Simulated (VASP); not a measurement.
# BaScO2F (P4/mmm) in VASP: single point with PBEsol

Aim: the single point of BaScO2F with PBEsol.

Program: VASP 6.6.1. These are calculated values, not measurements. Logs are shortened: lines on timing, memory, paths and dates and some standing lists are left out, and cuts for length are marked.

## (1) The crystal as given

It takes space group P4/mmm (No. 123, tetragonal). The conventional cell has a = 4.207 Å, b = 4.207 Å, c = 4.211 Å, α = 90.00°, β = 90.00°, γ = 90.00°. Ba (site symmetry 4/mmm) has 4 F at 2.97 Å and 8 O at 2.98 Å as nearest neighbours. Around Sc (site symmetry 4/mmm) lie 4 O at 2.10 Å and 2 F at 2.11 Å. Around O (site symmetry mmm) lie 2 Sc at 2.10 Å. F (site symmetry 4/mmm) is surrounded by 2 Sc at 2.11 Å.

The cell comes from a database or a generator and needn't be the stable form of this composition.

## (2) Single point, PBEsol

The input, INCAR:

```
SYSTEM = BaScO2F
  ALGO = Normal
  EDIFF = 1E-7
  ENCUT = 520
  GGA = PS
  ISIF = 2
  ISMEAR = 0
  LASPH = .TRUE.
  LCHARG = .FALSE.
  LREAL = .FALSE.
  LWAVE = .FALSE.
  NBANDS = 28
  NELM = 60
  PREC = Accurate
  SIGMA = 0.05
```

The input, KPOINTS:

```
k-points
0
G
  6 6 6
  0 0 0
```

The input, POSCAR:

```
BaScO2F
1.0
    4.2069470000      0.0000000000      0.0000000000
    0.0000000000      4.2069470000      0.0000000000
    0.0000000000      0.0000000000      4.2114130000
Ba Sc O F
1 1 2 1
Direct
    0.5000000000      0.5000000000      0.5000000000
    0.0000000000      0.0000000000      0.0000000000
    0.5000000000      0.0000000000      0.0000000000
    0.0000000000      0.5000000000      0.0000000000
    0.0000000000      0.0000000000      0.5000000000
```

Potentials or basis: VASP PAW PBE potentials, release 64 (Ba_sv, Sc_sv, O, F).

Launch:

```
> cat potpaw_PBE.64/Ba_sv/POTCAR potpaw_PBE.64/Sc_sv/POTCAR potpaw_PBE.64/O/POTCAR potpaw_PBE.64/F/POTCAR > POTCAR
> mpirun -np 1 vasp_std > vasp.out
```

OUTCAR:

```text
SYSTEM = BaScO2F
   EDIFF = 1E-7
   ENCUT = 520
   GGA = PS
   ISIF = 2
   ISMEAR = 0
   LASPH = .TRUE.
   LREAL = .FALSE.
   NELM = 60
   PREC = Accurate

 ion  position               nearest neighbor table
   1  0.500  0.500  0.500-   5 2.97   5 2.97   5 2.97   5 2.97   4 2.98   3 2.98   4 2.98   3 2.98
                             4 2.98   3 2.98   4 2.98   3 2.98   2 3.64   2 3.64   2 3.64   2 3.64
   2  0.000  0.000  0.000-   3 2.10   4 2.10   4 2.10   3 2.10   5 2.11   5 2.11   1 3.64   1 3.64
                             1 3.64   1 3.64   1 3.64   1 3.64   1 3.64   1 3.64
   3  0.500  0.000  0.000-   2 2.10   2 2.10   1 2.98   1 2.98   1 2.98   1 2.98
   4  0.000  0.500  0.000-   2 2.10   2 2.10   1 2.98   1 2.98   1 2.98   1 2.98
   5  0.000  0.000  0.500-   2 2.11   2 2.11   1 2.97   1 2.97   1 2.97   1 2.97

  LATTYP: Found a simple tetragonal cell.
 ALAT       =     4.2069470000
 C/A-ratio  =     1.0010615774

  Lattice vectors:

 A1 = (   4.2069470000,   0.0000000000,   0.0000000000)
 A2 = (   0.0000000000,   4.2069470000,   0.0000000000)
 A3 = (   0.0000000000,   0.0000000000,   4.2114130000)

Analysis of symmetry for initial positions (statically):
=====================================================================
 Subroutine PRICEL returns:
 Original cell was already a primitive cell.

 Routine SETGRP: Setting up the symmetry group for a
 simple tetragonal supercell.

 Subroutine GETGRP returns: Found 16 space group operations
 (whereof 16 operations were pure point group operations)
 out of a pool of 16 trial point group operations.

The static configuration has the point symmetry D_4h.

Analysis of symmetry for dynamics (positions and initial velocities):
=====================================================================
 Subroutine PRICEL returns:
 Original cell was already a primitive cell.

 Routine SETGRP: Setting up the symmetry group for a
 simple tetragonal supercell.

 Subroutine GETGRP returns: Found 16 space group operations
 (whereof 16 operations were pure point group operations)
 out of a pool of 16 trial point group operations.

The dynamic configuration has the point symmetry D_4h.

 Subroutine INISYM returns: Found 16 space group operations
 (whereof 16 operations are pure point group operations),
 and found     1 'primitive' translations

----------------------------------------------------------------------------------------

                                     Primitive cell

  volume of cell :      74.5353

  direct lattice vectors                    reciprocal lattice vectors
     4.206947000  0.000000000  0.000000000     0.237702068  0.000000000  0.000000000
     0.000000000  4.206947000  0.000000000     0.000000000  0.237702068  0.000000000
     0.000000000  0.000000000  4.211413000     0.000000000  0.000000000  0.237449996

  length of vectors
     4.206947000  4.206947000  4.211413000     0.237702068  0.237702068  0.237449996

  position of ions in fractional coordinates (direct lattice)
     0.500000000  0.500000000  0.500000000
     0.000000000  0.000000000  0.000000000
     0.500000000  0.000000000  0.000000000
     0.000000000  0.500000000  0.000000000
     0.000000000  0.000000000  0.500000000

  ion indices of the primitive-cell ions
   primitive index   ion index
                 1           1
                 2           2
                 3           3
                 4           4
                 5           5

----------------------------------------------------------------------------------------

 KPOINTS: k-points

Automatic generation of k-mesh.
 Grid dimensions read from file:
 generate k-points for:    6    6    6

 Generating k-lattice:

  Cartesian coordinates                     Fractional coordinates (reciprocal lattice)
     0.039617011  0.000000000  0.000000000     0.166666667  0.000000000  0.000000000
     0.000000000  0.039617011  0.000000000     0.000000000  0.166666667  0.000000000
     0.000000000  0.000000000  0.039574999     0.000000000  0.000000000  0.166666667

  Length of vectors
     0.039617011  0.039617011  0.039574999

  Shift w.r.t. Gamma in fractional coordinates (k-lattice)
     0.000000000  0.000000000  0.000000000

 Subroutine IBZKPT returns following result:
 ===========================================

 Found     40 irreducible k-points:

 Following reciprocal coordinates:
            Coordinates               Weight
  0.000000  0.000000  0.000000      1.000000
  0.166667  0.000000  0.000000      4.000000
  0.333333  0.000000  0.000000      4.000000
  0.500000  0.000000  0.000000      2.000000
  0.166667  0.166667  0.000000      4.000000
  0.333333  0.166667  0.000000      8.000000
[... 16 lines left out ...]
  0.333333  0.000000  0.333333      8.000000
  0.500000  0.000000  0.333333      4.000000
 [... further k-points ...]
   k-points           NKPTS =     40   k-points in BZ     NKDIM =     40   number of bands    NBANDS=     28
   number of dos      NEDOS =    301   number of ions     NIONS =      5
   total plane-waves  NPLWV =  32768
   dimension x,y,z NGX =    32 NGY =   32 NGZ =   32
   dimension x,y,z NGXF=    64 NGYF=   64 NGZF=   64
   ions per type =               1   1   2   1
   NGX,Y,Z   is equivalent  to a cutoff of  12.65, 12.65, 12.63 a.u.
   NGXF,Y,Z  is equivalent  to a cutoff of  25.29, 25.29, 25.26 a.u.
 SYSTEM =  BaScO2F
   PREC   = accura    normal or accurate (medium, high low for compatibility)
   ISTART =      0    job   : 0-new  1-cont  2-samecut
   ICHARG =      2    charge: 1-file 2-atom 10-const
   ISPIN  =      1    spin polarized calculation?
   LNONCOLLINEAR =      F non collinear calculations
   LSORBIT =      F    spin-orbit coupling
   LASPH  =      T    aspherical Exc in radial PAW
   ENCUT  =  520.0 eV  38.22 Ry    6.18 a.u.   7.82  7.82  7.83*2*pi/ulx,y,z
   NELM   =     60;   NELMIN=  2; NELMDL= -5     # of ELM steps
   EDIFF  = 0.1E-06   stopping-criterion for ELM
   LREAL  =      F    real-space projection
   EDIFFG = 0.1E-05   stopping-criterion for IOM
   NSW    =      0    number of steps for IOM
   IBRION =     -1    ionic relax: 0-MD 1-quasi-New 2-CG
   NFREE  =      0    steps in history (QN), initial steepest desc. (CG)
   ISIF   =      2    stress and relaxation
   ISYM   =      2    0-nonsym 1-usesym 2-fastsym
   POTIM  = 0.5000    time-step for ionic-motion
   TEBEG  =    0.0;   TEEND  =   0.0 temperature during run
   PSTRESS=    0.0 pullay stress
   NELECT =      40.0000    total number of electrons
   NUPDOWN=      -1.0000    fix difference up-down
   EMIN   =  10.00;   EMAX   =-10.00  energy-range for DOS
   EFERMI =   0.00;   METHOD = LEGACY
   ISMEAR =     0;   SIGMA  =   0.05  broadening in eV -4-tet -1-fermi 0-gaus
   EFERMI_NEDOS =   21; number of points for ismear=-14 and -15
   IALGO  =     38    algorithm
   IMIX   =      4    mixing-type and parameters
     AMIX     =   0.40;   BMIX     =  1.00
     AMIX_MAG =   1.60;   BMIX_MAG =  1.00
  volume/ion in A,a.u.               =      14.91       100.60
  Fermi-wavevector in a.u.,A,eV,Ry     =   1.330375  2.514045 24.080932  1.769899
  Thomas-Fermi vector in A             =   2.459467
   LORBIT       =      0    0 simple, 1 ext, 2 COOP (PROOUT), +10 PAW based schemes
   GGA     = PS    functional components
   LHFCALC =     F    Hartree Fock is set to
   AEXX    =    0.0000 exact exchange contribution
   IVDW    =     0    specifies the selected vdW correction
   LEPSILON=     F    determine dielectric tensor
   LRPA    =     F    only Hartree local field effects (RPA)
 non-spin polarized calculation
 Gauss-broadening in eV      SIGMA  =   0.05
  energy-cutoff  :      520.00
  volume of cell :       74.54
 maximum number of plane-waves:      2024
 NGX is ok and might be reduce to    32
   NGX = 15   NGY = 15   NGZ = 15

 number of electron      39.9999985 magnetization

 Free energy of the ion-electron system (eV)
  ---------------------------------------------------
  ext. energy  EPLUGINS =         0.00000000
  ---------------------------------------------------
  free energy    TOTEN  =       -38.27543673 eV

  energy without entropy =      -38.27543673  energy(sigma->0) =      -38.27543673

 E-fermi :   3.0297     XC(G=0): -10.6373

 val. band max:        2.7498066221   @ k =   0.5000   0.5000   0.5000
 cond. band min:       5.6930296655   @ k =   0.0000   0.0000   0.0000
 fundamental gap:      2.9432230434
 Fermi energy:         3.0297225829

 k-point     1 :       0.0000    0.0000    0.0000
  band No.  band energies     occupation
      1     -45.1164      2.00000
      2     -24.1460      2.00000
      3     -23.7847      2.00000
      4     -23.7847      2.00000
      5     -23.5585      2.00000
      6     -21.2929      2.00000
[... 20 lines left out ...]
     27       8.1227      0.00000
     28       8.5414      0.00000

 k-point     2 :       0.1667    0.0000    0.0000
  band No.  band energies     occupation
      1     -45.1160      2.00000
      2     -24.1452      2.00000
      3     -23.8305      2.00000
      4     -23.7839      2.00000
      5     -23.5170      2.00000
      6     -21.3113      2.00000
[... 20 lines left out ...]
     27       8.3228      0.00000
     28       9.0448      0.00000

 k-point     3 :       0.3333    0.0000    0.0000
  band No.  band energies     occupation
      1     -45.1152      2.00000
      2     -24.1436      2.00000
      3     -23.9040      2.00000
      4     -23.7824      2.00000
      5     -23.4499      2.00000
      6     -21.3496      2.00000
[... 20 lines left out ...]
     27       8.9623      0.00000
     28       9.5589      0.00000

 k-point     4 :       0.5000    0.0000    0.0000
  band No.  band energies     occupation
      1     -45.1148      2.00000
      2     -24.1429      2.00000
      3     -23.9363      2.00000
      4     -23.7816      2.00000
      5     -23.4196      2.00000
      6     -21.3692      2.00000
[... 578 lines left out ...]
     27       9.2419      0.00000
     28       9.4237      0.00000

 k-point    23 :       0.3333    0.0000    0.3333
  band No.  band energies     occupation
      1     -45.1128      2.00000
      2     -24.5327      2.00000
      3     -23.8705      2.00000
      4     -23.7797      2.00000
      5     -23.4390      2.00000
      6     -20.7532      2.00000
[... 20 lines left out ...]
     27       9.5035      0.00000
     28       9.6949      0.00000

 k-point    24 :       0.5000    0.0000    0.3333
  band No.  band energies     occupation
      1     -45.1124      2.00000
      2     -24.5235      2.00000
      3     -23.8985      2.00000
      4     -23.7790      2.00000
      5     -23.4318      2.00000
      6     -20.7652      2.00000
[... 20 lines left out ...]
     27       9.8738      0.00000
     28      10.4537      0.00000

 [... further k-points ...]
[... 5 lines left out ...]
  --------------------------------------------------------------------------------------
  -------------------------------------------------------------------------------------
  Total       -2.1798145     -2.1798145     -2.1755539      0.0000000     -0.0000000      0.0000000
  in kB      -46.8563228    -46.8563228    -46.7647401      0.0000000     -0.0000000      0.0000000
  external PRESSURE =     -46.8257952 kB  Pullay stress =       0.0000000 kB

 VOLUME and BASIS-vectors are now :
 -----------------------------------------------------------------------------
  energy-cutoff  :      520.00
  volume of cell :       74.54
      direct lattice vectors                 reciprocal lattice vectors
     4.206947000  0.000000000  0.000000000     0.237702068  0.000000000  0.000000000
     0.000000000  4.206947000  0.000000000     0.000000000  0.237702068  0.000000000
     0.000000000  0.000000000  4.211413000     0.000000000  0.000000000  0.237449996

 POSITION                                       TOTAL-FORCE (eV/Angst)
 -----------------------------------------------------------------------------------
      2.10347      2.10347      2.10571         0.000000      0.000000      0.000000
      0.00000      0.00000      0.00000         0.000000      0.000000      0.000000
      2.10347      0.00000      0.00000         0.000000      0.000000      0.000000
      0.00000      2.10347      0.00000         0.000000      0.000000      0.000000
      0.00000      0.00000      2.10571         0.000000      0.000000      0.000000
 -----------------------------------------------------------------------------------
    total drift:                                0.000000      0.000000     -0.000000

  FREE ENERGIE OF THE ION-ELECTRON SYSTEM (eV)
  ---------------------------------------------------
  free  energy   TOTEN  =       -38.2754367313 eV

  energy  without entropy=      -38.2754367313  energy(sigma->0) =      -38.27543673
```

Wall time 100 s (1 thread of Intel Xeon 8259CL, shared host); peak memory 0.23 GiB.

Results:

* Free energy: -38.2754 eV
* Pressure: -4.7 GPa
* Band gap on the k mesh: 2.94 eV, indirect (least direct gap 3.32 eV)

Levels at points of the mesh, in eV from the valence-band top:
```tsv
k point	band 17	band 18	band 19	band 20	band 21	band 22	band 23	band 24
(0.00, 0.00, 0.00)	-1.15	-1.12	-0.38	-0.38	2.94	2.94	3.17	3.20
(0.50, 0.00, 0.00)	-1.76	-1.73	-1.53	-1.17	3.31	4.62	4.72	4.98
(0.50, 0.50, 0.00)	-2.90	-2.42	-2.42	-0.09	4.20	4.73	4.73	5.40
(0.00, 0.00, 0.50)	-2.28	-1.96	-0.53	-0.53	3.61	4.07	4.07	5.18
(0.50, 0.00, 0.50)	-1.83	-1.25	-1.20	-0.97	3.80	4.99	5.03	5.59
(0.50, 0.50, 0.50)	-2.34	-1.33	-1.33	0.00	4.17	5.17	5.17	5.25
```

Caveat: the PAW data sets were made with another functional, which shifts forces and pressure a little; spin-orbit coupling is left out, which moves the levels of the heavy elements. Expect the measured gap to be larger: semilocal functionals such as PBEsol lack the derivative discontinuity.
